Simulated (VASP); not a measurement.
# ScCd (Pm-3m) in VASP: notebook

The runs below take ScCd through single point, relaxation of cell and atoms, with PBEsol.

All numbers are computed with VASP 6.6.1; they aren't measurements. Logs are shortened: lines on timing, memory, paths and dates and some standing lists are left out, and cuts for length are marked.

## 1. The cell of the first run

The structure is cubic, space group Pm-3m (No. 221). Conventional cell: a = 3.485 Å, b = 3.485 Å, c = 3.485 Å, α = 90.00°, β = 90.00°, γ = 90.00°. Sc (site symmetry m-3m) has 8 Cd at 3.02 Å and 6 Sc at 3.49 Å within 4.0 Å. Cd (site symmetry m-3m) has 8 Sc at 3.02 Å and 6 Cd at 3.49 Å within 4.0 Å.

## 2. Single point, PBEsol

File INCAR:

```
SYSTEM = ScCd
PREC = Accurate
ENCUT = 520
EDIFF = 1E-6
ISMEAR = -1
SIGMA = 0.08
LREAL = .False.
LASPH = .True.
NELM = 60
ALGO = Normal
ISIF = 2
LWAVE = .False.
LCHARG = .True.
GGA = PS
LELF = .True.
LVHAR = .True.
NBANDS = 18
```

File KPOINTS:

```
Automatic mesh
0
Gamma
  10 10 10
  0 0 0
```

File POSCAR:

```
ScCd
1.0
    3.4853134249      0.0000000000      0.0000000000
    0.0000000000      3.4853134249      0.0000000000
    0.0000000000      0.0000000000      3.4853134249
Sc Cd
1 1
Direct
    0.5000000000      0.5000000000      0.5000000000
    0.0000000000      0.0000000000      0.0000000000
```

Potentials or basis: VASP PAW PBE potentials, release 64 (Sc_sv, Cd).

Launch:

```
cat potpaw_PBE.64/Sc_sv/POTCAR potpaw_PBE.64/Cd/POTCAR > POTCAR
mpirun -np 1 vasp_std > vasp.out
```

OUTCAR:

```text
SYSTEM = ScCd
   PREC = Accurate
   ENCUT = 520
   EDIFF = 1E-6
   ISMEAR = -1
   LREAL = .False.
   LASPH = .True.
   NELM = 60
   ISIF = 2
   GGA = PS

 ion  position               nearest neighbor table
   1  0.500  0.500  0.500-   2 3.02   2 3.02   2 3.02   2 3.02   2 3.02   2 3.02   2 3.02   2 3.02

   2  0.000  0.000  0.000-   1 3.02   1 3.02   1 3.02   1 3.02   1 3.02   1 3.02   1 3.02   1 3.02

  LATTYP: Found a simple cubic cell.
 ALAT       =     3.4853134249

  Lattice vectors:

 A1 = (   3.4853134249,   0.0000000000,   0.0000000000)
 A2 = (   0.0000000000,   3.4853134249,   0.0000000000)
 A3 = (   0.0000000000,   0.0000000000,   3.4853134249)

Analysis of symmetry for initial positions (statically):
=====================================================================
 Subroutine PRICEL returns:
 Original cell was already a primitive cell.

 Routine SETGRP: Setting up the symmetry group for a
 simple cubic supercell.

 Subroutine GETGRP returns: Found 48 space group operations
 (whereof 48 operations were pure point group operations)
 out of a pool of 48 trial point group operations.

The static configuration has the point symmetry O_h .

Analysis of symmetry for dynamics (positions and initial velocities):
=====================================================================
 Subroutine PRICEL returns:
 Original cell was already a primitive cell.

 Routine SETGRP: Setting up the symmetry group for a
 simple cubic supercell.

 Subroutine GETGRP returns: Found 48 space group operations
 (whereof 48 operations were pure point group operations)
 out of a pool of 48 trial point group operations.

The dynamic configuration has the point symmetry O_h .

 Subroutine INISYM returns: Found 48 space group operations
 (whereof 48 operations are pure point group operations),
 and found     1 'primitive' translations

----------------------------------------------------------------------------------------

                                     Primitive cell

  volume of cell :      42.3375

  direct lattice vectors                    reciprocal lattice vectors
     3.485313425  0.000000000  0.000000000     0.286918242  0.000000000  0.000000000
     0.000000000  3.485313425  0.000000000     0.000000000  0.286918242  0.000000000
     0.000000000  0.000000000  3.485313425     0.000000000  0.000000000  0.286918242

  length of vectors
     3.485313425  3.485313425  3.485313425     0.286918242  0.286918242  0.286918242

  position of ions in fractional coordinates (direct lattice)
     0.500000000  0.500000000  0.500000000
     0.000000000  0.000000000  0.000000000

  ion indices of the primitive-cell ions
   primitive index   ion index
                 1           1
                 2           2

----------------------------------------------------------------------------------------

 KPOINTS: Automatic mesh

Automatic generation of k-mesh.
 Grid dimensions read from file:
 generate k-points for:   10   10   10

 Generating k-lattice:

  Cartesian coordinates                     Fractional coordinates (reciprocal lattice)
     0.028691824  0.000000000  0.000000000     0.100000000  0.000000000  0.000000000
     0.000000000  0.028691824  0.000000000     0.000000000  0.100000000  0.000000000
     0.000000000  0.000000000  0.028691824     0.000000000  0.000000000  0.100000000

  Length of vectors
     0.028691824  0.028691824  0.028691824

  Shift w.r.t. Gamma in fractional coordinates (k-lattice)
     0.000000000  0.000000000  0.000000000

 Subroutine IBZKPT returns following result:
 ===========================================

 Found     56 irreducible k-points:

 Following reciprocal coordinates:
            Coordinates               Weight
  0.000000  0.000000  0.000000      1.000000
  0.100000  0.000000  0.000000      6.000000
  0.200000  0.000000  0.000000      6.000000
  0.300000  0.000000  0.000000      6.000000
  0.400000  0.000000  0.000000      6.000000
  0.500000  0.000000  0.000000      3.000000
[... 16 lines left out ...]
  0.200000  0.100000  0.100000     24.000000
  0.300000  0.100000  0.100000     24.000000
 [... further k-points ...]
   k-points           NKPTS =     56   k-points in BZ     NKDIM =     56   number of bands    NBANDS=     18
   number of dos      NEDOS =    301   number of ions     NIONS =      2
   total plane-waves  NPLWV =  21952
   dimension x,y,z NGX =    28 NGY =   28 NGZ =   28
   dimension x,y,z NGXF=    56 NGYF=   56 NGZF=   56
   ions per type =               1   1
   NGX,Y,Z   is equivalent  to a cutoff of  13.36, 13.36, 13.36 a.u.
   NGXF,Y,Z  is equivalent  to a cutoff of  26.71, 26.71, 26.71 a.u.
 SYSTEM =  ScCd
   PREC   = accura    normal or accurate (medium, high low for compatibility)
   ISTART =      0    job   : 0-new  1-cont  2-samecut
   ICHARG =      2    charge: 1-file 2-atom 10-const
   ISPIN  =      1    spin polarized calculation?
   LNONCOLLINEAR =      F non collinear calculations
   LSORBIT =      F    spin-orbit coupling
   LASPH  =      T    aspherical Exc in radial PAW
   ENCUT  =  520.0 eV  38.22 Ry    6.18 a.u.   6.48  6.48  6.48*2*pi/ulx,y,z
   NELM   =     60;   NELMIN=  2; NELMDL= -5     # of ELM steps
   EDIFF  = 0.1E-05   stopping-criterion for ELM
   LREAL  =      F    real-space projection
   EDIFFG = 0.1E-04   stopping-criterion for IOM
   NSW    =      0    number of steps for IOM
   IBRION =     -1    ionic relax: 0-MD 1-quasi-New 2-CG
   NFREE  =      0    steps in history (QN), initial steepest desc. (CG)
   ISIF   =      2    stress and relaxation
   ISYM   =      2    0-nonsym 1-usesym 2-fastsym
   POTIM  = 0.5000    time-step for ionic-motion
   TEBEG  =    0.0;   TEEND  =   0.0 temperature during run
   PSTRESS=    0.0 pullay stress
   NELECT =      23.0000    total number of electrons
   NUPDOWN=      -1.0000    fix difference up-down
   EMIN   =  10.00;   EMAX   =-10.00  energy-range for DOS
   EFERMI =   0.00;   METHOD = LEGACY
   ISMEAR =    -1;   SIGMA  =   0.08  broadening in eV -4-tet -1-fermi 0-gaus
   EFERMI_NEDOS =   21; number of points for ismear=-14 and -15
   IALGO  =     38    algorithm
   IMIX   =      4    mixing-type and parameters
     AMIX     =   0.40;   BMIX     =  1.00
     AMIX_MAG =   1.60;   BMIX_MAG =  1.00
  volume/ion in A,a.u.               =      21.17       142.85
  Fermi-wavevector in a.u.,A,eV,Ry     =   1.335803  2.524301 24.277807  1.784368
  Thomas-Fermi vector in A             =   2.464478
   LORBIT       =      0    0 simple, 1 ext, 2 COOP (PROOUT), +10 PAW based schemes
   GGA     = PS    functional components
   LHFCALC =     F    Hartree Fock is set to
   AEXX    =    0.0000 exact exchange contribution
   IVDW    =     0    specifies the selected vdW correction
   LEPSILON=     F    determine dielectric tensor
   LRPA    =     F    only Hartree local field effects (RPA)
 non-spin polarized calculation
  energy-cutoff  :      520.00
  volume of cell :       42.34
 maximum number of plane-waves:      1157
 NGX is ok and might be reduce to    28
   NGX = 13   NGY = 13   NGZ = 13

 number of electron      23.0000012 magnetization

 Free energy of the ion-electron system (eV)
  ---------------------------------------------------
  ext. energy  EPLUGINS =         0.00000000
  ---------------------------------------------------
  free energy    TOTEN  =        -8.49196571 eV

  energy without entropy =       -8.44789037  energy(sigma->0) =       -8.46992804

 E-fermi :   3.7259     XC(G=0): -10.9844

 val. band max:        3.7045755008   @ k =   0.5000   0.3000   0.1000
 cond. band min:       3.7285732891   @ k =   0.2000   0.2000   0.2000
 fundamental gap:      0.0239977884
 Fermi energy:         3.7258620253

 k-point     1 :       0.0000    0.0000    0.0000
  band No.  band energies     occupation
      1     -45.9576      2.00000
      2     -24.6216      2.00000
      3     -24.6216      2.00000
      4     -24.6216      2.00000
      5      -5.1589      2.00000
      6      -5.1589      2.00000
[... 10 lines left out ...]
     17       8.8303      0.00000
     18       8.8303      0.00000

 k-point     2 :       0.1000    0.0000    0.0000
  band No.  band energies     occupation
      1     -45.9567      2.00000
      2     -24.6335      2.00000
      3     -24.6208      2.00000
      4     -24.6208      2.00000
      5      -5.1492      2.00000
      6      -5.1201      2.00000
[... 10 lines left out ...]
     17       9.2394      0.00000
     18       9.2394      0.00000

 k-point     3 :       0.2000    0.0000    0.0000
  band No.  band energies     occupation
      1     -45.9543      2.00000
      2     -24.6643      2.00000
      3     -24.6186      2.00000
      4     -24.6186      2.00000
      5      -5.1239      2.00000
      6      -5.0229      2.00000
[... 10 lines left out ...]
     17      10.1925      0.00000
     18      10.1925      0.00000

 k-point     4 :       0.3000    0.0000    0.0000
  band No.  band energies     occupation
      1     -45.9514      2.00000
      2     -24.7023      2.00000
      3     -24.6159      2.00000
      4     -24.6159      2.00000
      5      -5.0922      2.00000
      6      -4.9092      2.00000
[... 375 lines left out ...]
      4     -24.6308      2.00000
      5      -5.0862      2.00000
      6      -5.0862      2.00000
[... 10 lines left out ...]
     17       8.8792      0.00000
     18       8.9217      0.00000

 k-point    23 :       0.2000    0.1000    0.1000
  band No.  band energies     occupation
      1     -45.9526      2.00000
      2     -24.6621      2.00000
      3     -24.6296      2.00000
      4     -24.6286      2.00000
      5      -5.0644      2.00000
      6      -4.9847      2.00000
[... 10 lines left out ...]
     17       9.5512      0.00000
     18       9.7394      0.00000

 k-point    24 :       0.3000    0.1000    0.1000
  band No.  band energies     occupation
      1     -45.9497      2.00000
      2     -24.6995      2.00000
      3     -24.6263      2.00000
      4     -24.6258      2.00000
      5      -5.0370      2.00000
      6      -4.8661      2.00000
[... 10 lines left out ...]
     17      10.3938      0.00000
     18      10.7678      0.00000

 [... further k-points ...]

------------------------ aborting loop because EDIFF is reached ----------------------------------------

  FORCE on cell =-STRESS in cart. coord.  units (eV):
  Direction    XX          YY          ZZ          XY          YZ          ZX
  --------------------------------------------------------------------------------------
  -------------------------------------------------------------------------------------
  Total        0.0292270      0.0292270      0.0292270     -0.0000000      0.0000000     -0.0000000
  in kB        1.1060357      1.1060357      1.1060357     -0.0000000      0.0000000     -0.0000000
  external PRESSURE =       1.1060357 kB  Pullay stress =       0.0000000 kB

 VOLUME and BASIS-vectors are now :
 -----------------------------------------------------------------------------
  energy-cutoff  :      520.00
  volume of cell :       42.34
      direct lattice vectors                 reciprocal lattice vectors
     3.485313425  0.000000000  0.000000000     0.286918242  0.000000000  0.000000000
     0.000000000  3.485313425  0.000000000     0.000000000  0.286918242  0.000000000
     0.000000000  0.000000000  3.485313425     0.000000000  0.000000000  0.286918242

 POSITION                                       TOTAL-FORCE (eV/Angst)
 -----------------------------------------------------------------------------------
      1.74266      1.74266      1.74266         0.000000      0.000000      0.000000
      0.00000      0.00000      0.00000         0.000000      0.000000      0.000000
 -----------------------------------------------------------------------------------
    total drift:                                0.000000      0.000000      0.000000

  FREE ENERGIE OF THE ION-ELECTRON SYSTEM (eV)
  ---------------------------------------------------
  free  energy   TOTEN  =        -8.4919657123 eV

  energy  without entropy=       -8.4478903743  energy(sigma->0) =       -8.46992804
```

It took 38 s on 1 thread of Intel Xeon 8259CL, shared host; peak memory 0.18 GiB.

Results:

- Free energy: -8.4920 eV
- Pressure: 0.1 GPa
- Band gap on the k mesh: zero (an odd number of electrons rules out a gap without spin polarisation)

Caveat: the PAW data sets were made with another functional, which shifts forces and pressure a little.

## 3. Relaxation of cell and atoms, PBEsol

This run uses another cell than the first one, of 21.92 Å³/atom.

File INCAR:

```
SYSTEM = ScCd
PREC = Accurate ; ENCUT = 600
EDIFF = 1E-6 ; ISMEAR = -1
SIGMA = 0.08 ; LREAL = .FALSE.
LASPH = .TRUE. ; NELM = 100
ALGO = Normal ; ISIF = 3
LWAVE = .FALSE. ; LCHARG = .FALSE.
GGA = PS ; IBRION = 2
NSW = 100 ; EDIFFG = -0.002
```

File KPOINTS:

```
Automatic mesh
0
G
  10 10 10
  0 0 0
```

File POSCAR:

```
ScCd
1.0
    3.5262555900      0.0000000000      0.0000000000
    0.0000000000      3.5262555900      0.0000000000
    0.0000000000      0.0000000000      3.5262555900
Sc Cd
1 1
Direct
    0.5000000000      0.5000000000      0.5000000000
    0.0000000000      0.0000000000      0.0000000000
```

Potentials or basis: VASP PAW PBE potentials, release 64 (Sc_sv, Cd).

Launch:

```
cat potpaw_PBE.64/Sc_sv/POTCAR potpaw_PBE.64/Cd/POTCAR > POTCAR
mpirun -np 1 vasp_std > vasp.out
```

Wall time 95 s (1 thread of Intel Xeon 8259CL, shared host); peak memory 0.2 GiB.

Results (log left out):

```yaml
Free_energy: -8.4931 eV
Relaxed_volume: 21.20 Å³/atom
Relaxed_cell: a = 3.487 Å, b = 3.487 Å, c = 3.487 Å, α = 90.00°, β = 90.00°, γ = 90.00°
Space_group_after_relaxing_to_0.1_Å: Pm-3m (No. 221)
Energy_gained_by_relaxing: 5.4 meV/atom
Ionic_steps: 4
Pressure_after_relaxing: 0.0 GPa
Band_gap_on_the_k_mesh: zero (an odd number of electrons rules out a gap without spin polarisation)
```

The path:
```csv
step,energy change (eV),largest force (eV/Å),pressure (GPa),volume (Å³)
1,0.0000,0.0000,-2.41,43.85
2,-0.0087,0.0000,1.16,41.79
3,-0.0109,0.0000,-0.03,42.42
4,-0.0109,0.0000,0.00,42.39
```

Final structure:
```
CELL_PARAMETERS angstrom
3.48681 0.00000 0.00000
0.00000 3.48681 0.00000
0.00000 0.00000 3.48681
ATOMIC_POSITIONS crystal
Sc 0.50000 0.50000 0.50000
Cd 0.00000 0.00000 0.00000
```

Levels at points of the mesh, in eV from the Fermi level:
| k point | band 10 | band 11 | band 12 | band 13 | band 14 | band 15 |
| --- | --- | --- | --- | --- | --- | --- |
| (0.00, 0.00, 0.00) | -7.49 | 0.18 | 0.18 | 2.54 | 2.54 | 2.54 |
| (0.50, 0.00, 0.00) | -4.25 | -3.67 | 0.18 | 1.00 | 1.00 | 2.46 |
| (0.50, 0.50, 0.00) | -3.17 | -0.79 | -0.79 | 0.28 | 1.96 | 1.96 |
| (0.50, 0.50, 0.50) | -1.57 | -1.57 | -1.57 | 1.36 | 3.18 | 3.18 |

Caveat: the PAW data sets were made with another functional, which shifts forces and pressure a little.

The gap in the log of VASP goes by the Fermi energy; the results here count the filled bands.